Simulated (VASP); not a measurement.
# TbSe (Fm-3m) in VASP: further runs, part 2 of 2

VASP 6.6.1.

## (3) Single point, LDA, collinear spin, ferromagnetic start

Contents of INCAR:

```
PREC     = Accurate       # precision mode
ENCUT    = 400            # plane-wave cutoff, eV
EDIFF    = 1E-6           # SCF threshold, eV
ISMEAR   = 0              # smearing method
SIGMA    = 0.05           # smearing width, eV
LREAL    = F              # projectors in reciprocal space
LASPH    = T              # aspherical terms in the spheres
NELM     = 100            # most SCF steps
ALGO     = Normal         # electronic algorithm
ISIF     = 2              # what is computed and relaxed
LWAVE    = F              # write WAVECAR
LCHARG   = F              # write CHGCAR
ISPIN    = 2              # spin polarisation
MAGMOM   = 6 0            # initial moments
LORBIT   = 11             # projections on sites
LMAXMIX  = 6              # l up to which the mixer works
GGA      = CA             # functional
ADDGRID  = F
```

Contents of KPOINTS:

```
Automatic mesh
0
Gamma
  7 7 7
```

Contents of POSCAR:

```
TbSe
1.0
    0.0000000000      2.8705000000      2.8705000000
    2.8705000000      0.0000000000      2.8705000000
    2.8705000000      2.8705000000      0.0000000000
Tb Se
1 1
Direct
    0.0000000000      0.0000000000      0.0000000000
    0.5000000000      0.5000000000      0.5000000000
```

Potentials or basis: VASP PAW PBE potentials, release 64 (Tb, Se).

Launch:

```console
> cat potpaw_PBE.64/Tb/POTCAR potpaw_PBE.64/Se/POTCAR > POTCAR
> mpirun -np 1 vasp_std > vasp.out
```

OUTCAR:

```text
PREC = Accurate
   ENCUT = 400
   EDIFF = 1E-6
   ISMEAR = 0
   LREAL = F
   LASPH = T
   NELM = 100
   ISIF = 2
   ISPIN = 2
   LORBIT = 11
   GGA = CA

 Found     20 irreducible k-points:

 Following reciprocal coordinates:
            Coordinates               Weight
  0.000000  0.000000  0.000000      1.000000
  0.142857  0.000000  0.000000      8.000000
  0.285714  0.000000  0.000000      8.000000
  0.428571  0.000000  0.000000      8.000000
  0.142857  0.142857  0.000000      6.000000
  0.285714  0.142857  0.000000     24.000000
   k-points           NKPTS =     20   k-points in BZ     NKDIM =     20   number of bands    NBANDS=     19
   number of dos      NEDOS =    301   number of ions     NIONS =      2
   total plane-waves  NPLWV =  21952
   dimension x,y,z NGX =    28 NGY =   28 NGZ =   28
   dimension x,y,z NGXF=    56 NGYF=   56 NGZF=   56
   ions per type =               1   1
   NGX,Y,Z   is equivalent  to a cutoff of  11.47, 11.47, 11.47 a.u.
   NGXF,Y,Z  is equivalent  to a cutoff of  22.93, 22.93, 22.93 a.u.
 SYSTEM =  unknown system
   PREC   = accura    normal or accurate (medium, high low for compatibility)
   ISTART =      0    job   : 0-new  1-cont  2-samecut
[... 206 lines left out ...]
      4     -16.1066      1.00000
      5      -9.6959      1.00000
      6       2.2134      1.00000
[... 109 lines left out ...]
      6      -0.0563      1.00000
[... 11 lines left out ...]
     18       7.4654      0.00000
     19       8.3161      0.00000

 [... further k-points ...]
[... 5 lines left out ...]
  --------------------------------------------------------------------------------------
  -------------------------------------------------------------------------------------
  Total       -1.0110006     -1.0110006     -1.0110006      0.0000000      0.0000000      0.0000000
  in kB      -34.2420187    -34.2420187    -34.2420187      0.0000000      0.0000000      0.0000000
  external PRESSURE =     -34.2420187 kB  Pullay stress =       0.0000000 kB

 VOLUME and BASIS-vectors are now :
 -----------------------------------------------------------------------------
  energy-cutoff  :      400.00
  volume of cell :       47.30
      direct lattice vectors                 reciprocal lattice vectors
     0.000000000  2.870500000  2.870500000    -0.174185682  0.174185682  0.174185682
     2.870500000  0.000000000  2.870500000     0.174185682 -0.174185682  0.174185682
     2.870500000  2.870500000  0.000000000     0.174185682  0.174185682 -0.174185682

 POSITION                                       TOTAL-FORCE (eV/Angst)
 -----------------------------------------------------------------------------------
      0.00000      0.00000      0.00000         0.000000      0.000000      0.000000
      2.87050      2.87050      2.87050         0.000000      0.000000      0.000000
 -----------------------------------------------------------------------------------
    total drift:                               -0.000000      0.000000      0.000000

  FREE ENERGIE OF THE ION-ELECTRON SYSTEM (eV)
  ---------------------------------------------------
  free  energy   TOTEN  =       -17.8248919254 eV

  energy  without entropy=      -17.8042185079  energy(sigma->0) =      -17.81455522

 total charge

# of ion       s       p       d       f       tot
--------------------------------------------------
    1        2.019   5.615   0.494   8.228  16.357
    2        1.437   2.473   0.040   0.000   3.950
--------------------------------------------------
tot          3.456   8.089   0.534   8.228  20.307

 magnetization (x)

# of ion       s       p       d       f       tot
--------------------------------------------------
    1       -0.004  -0.046   0.028   5.558   5.537
    2       -0.002  -0.009  -0.003   0.000  -0.015
--------------------------------------------------
tot         -0.006  -0.055   0.025   5.558   5.522
```

stdout:

```text
POSCAR found type information on POSCAR TbSe
 POSCAR found :  2 types and       2 ions
 scaLAPACK will be used
 -----------------------------------------------------------------------------
|                                                                             |
|                                                                             |
|     You enforced a specific xc type in the INCAR file but a different       |
|     I HOPE YOU KNOW WHAT YOU ARE DOING!                                     |
|                                                                             |
 -----------------------------------------------------------------------------

 LDA part: xc-table for (Slater(with rela. corr.)+CA(PZ))
 , standard interpolation
 POSCAR, INCAR and KPOINTS ok, starting setup
 FFT: planning ... GRIDC
 FFT: planning ... GRID_SOFT
 FFT: planning ... GRID
 WAVECAR not read
 entering main loop
```

It took 46 s on 1 thread of Intel Xeon 6975P-C (Granite Rapids), shared host; peak memory 0.17 GiB.

The run converged, but some of its settings lie outside the range that counts as converged, so its numbers aren't taken as properties of the crystal.

Results:

* Free energy: -17.8249 eV
* Pressure: -3.4 GPa
* Band gap on the k mesh: none (metal or under the smearing width)
* Net moment: 5.59 μB per cell
* Site moments: Tb +5.54; Se -0.01 μB
* Valence electrons inside the program's atomic spheres: Tb 16.36; Se 3.95

Caveat: the cutoff is under 1.25 times the usual one of these potentials, so pressure, stress and relaxed cells hold a basis-set (Pulay) error; the magnetic or orbital state may not be the lowest; the PAW data sets were made with another functional, which shifts forces and pressure a little; spin-orbit coupling is left out, which moves the levels of the heavy elements; without U or exact exchange the f levels are misplaced, which can shift volumes.

## (4) Single point, LDA, collinear spin, ferromagnetic start

Changes to INCAR since step 3:

```diff
@@ -1,3 +1,3 @@
 PREC     = Accurate       # precision mode
-ENCUT    = 400            # plane-wave cutoff, eV
+ENCUT    = 460            # plane-wave cutoff, eV
 EDIFF    = 1E-6           # SCF threshold, eV
```

KPOINTS is that of step 3.

POSCAR is that of step 3.

Potentials or basis: VASP PAW PBE potentials, release 64 (Tb, Se).

Launch:

```console
> cat potpaw_PBE.64/Tb/POTCAR potpaw_PBE.64/Se/POTCAR > POTCAR
> mpirun -np 1 vasp_std > vasp.out
```

OUTCAR:

```text
PREC = Accurate
   ENCUT = 460
   EDIFF = 1E-6
   ISMEAR = 0
   LREAL = F
   LASPH = T
   NELM = 100
   ISIF = 2
   ISPIN = 2
   LORBIT = 11
   GGA = CA

 Found     20 irreducible k-points:

 Following reciprocal coordinates:
            Coordinates               Weight
  0.000000  0.000000  0.000000      1.000000
  0.142857  0.000000  0.000000      8.000000
  0.285714  0.000000  0.000000      8.000000
  0.428571  0.000000  0.000000      8.000000
  0.142857  0.142857  0.000000      6.000000
  0.285714  0.142857  0.000000     24.000000
[... 356 lines left out ...]
 VOLUME and BASIS-vectors are now :
 -----------------------------------------------------------------------------
  energy-cutoff  :      460.00
  volume of cell :       47.30
      direct lattice vectors                 reciprocal lattice vectors
     0.000000000  2.870500000  2.870500000    -0.174185682  0.174185682  0.174185682
     2.870500000  0.000000000  2.870500000     0.174185682 -0.174185682  0.174185682
     2.870500000  2.870500000  0.000000000     0.174185682  0.174185682 -0.174185682

 POSITION                                       TOTAL-FORCE (eV/Angst)
 -----------------------------------------------------------------------------------
      0.00000      0.00000      0.00000         0.000000      0.000000     -0.000000
      2.87050      2.87050      2.87050        -0.000000     -0.000000      0.000000
 -----------------------------------------------------------------------------------
    total drift:                               -0.000000      0.000000      0.000000

  FREE ENERGIE OF THE ION-ELECTRON SYSTEM (eV)
  ---------------------------------------------------
  free  energy   TOTEN  =       -17.8364544060 eV

  energy  without entropy=      -17.8157909222  energy(sigma->0) =      -17.82612266

 total charge

# of ion       s       p       d       f       tot
--------------------------------------------------
    1        2.020   5.620   0.494   8.227  16.361
    2        1.437   2.473   0.040   0.000   3.950
--------------------------------------------------
tot          3.456   8.093   0.535   8.227  20.311

 magnetization (x)

# of ion       s       p       d       f       tot
--------------------------------------------------
    1       -0.004  -0.046   0.028   5.558   5.535
    2       -0.002  -0.009  -0.004   0.000  -0.015
--------------------------------------------------
tot         -0.006  -0.055   0.024   5.558   5.521
```

stdout:

```text
POSCAR found type information on POSCAR TbSe
 POSCAR found :  2 types and       2 ions
 scaLAPACK will be used
 -----------------------------------------------------------------------------
|                                                                             |
|                                                                             |
|     You enforced a specific xc type in the INCAR file but a different       |
|     I HOPE YOU KNOW WHAT YOU ARE DOING!                                     |
|                                                                             |
 -----------------------------------------------------------------------------

 LDA part: xc-table for (Slater(with rela. corr.)+CA(PZ))
 , standard interpolation
 POSCAR, INCAR and KPOINTS ok, starting setup
 FFT: planning ... GRIDC
 FFT: planning ... GRID_SOFT
 FFT: planning ... GRID
 WAVECAR not read
 entering main loop
```

It took 32 s on 1 thread of Intel Xeon 6975P-C (Granite Rapids), shared host; peak memory 0.18 GiB.

These settings aren't checked as converged: the numbers below hold their error.

What came out:

```yaml
Free_energy: -17.8365 eV
Pressure: -3.1 GPa
Band_gap_on_the_k_mesh: none (metal or under the smearing width)
Net_moment: 5.59 μB per cell
Site_moments: Tb +5.54; Se -0.01 μB
Valence_electrons_inside_the_program's_atomic_spheres: Tb 16.36; Se 3.95
```

Caveat: the magnetic or orbital state may not be the lowest; the PAW data sets were made with another functional, which shifts forces and pressure a little; spin-orbit coupling is left out, which moves the levels of the heavy elements; without U or exact exchange the f levels are misplaced, which can shift volumes.

## (5) The reference run

An earlier run on the cell as given: functional PBE; potentials or basis VASP PAW PBE potentials, release 64 (Tb, Se); cutoff 520 eV; k mesh 8 × 8 × 8; occupations fermi-dirac, width 0.05 eV; collinear spin, ferromagnetic start; starting moments [6.0, 0.0] μB.

- Pressure: 4.5 GPa
- Band gap on the k mesh: none (metal or under the smearing width)
- Net moment: 5.60 μB per cell
- Site moments: Tb +5.52; Se -0.02 μB
- Valence electrons inside the program's atomic spheres: Tb 16.39; Se 3.97
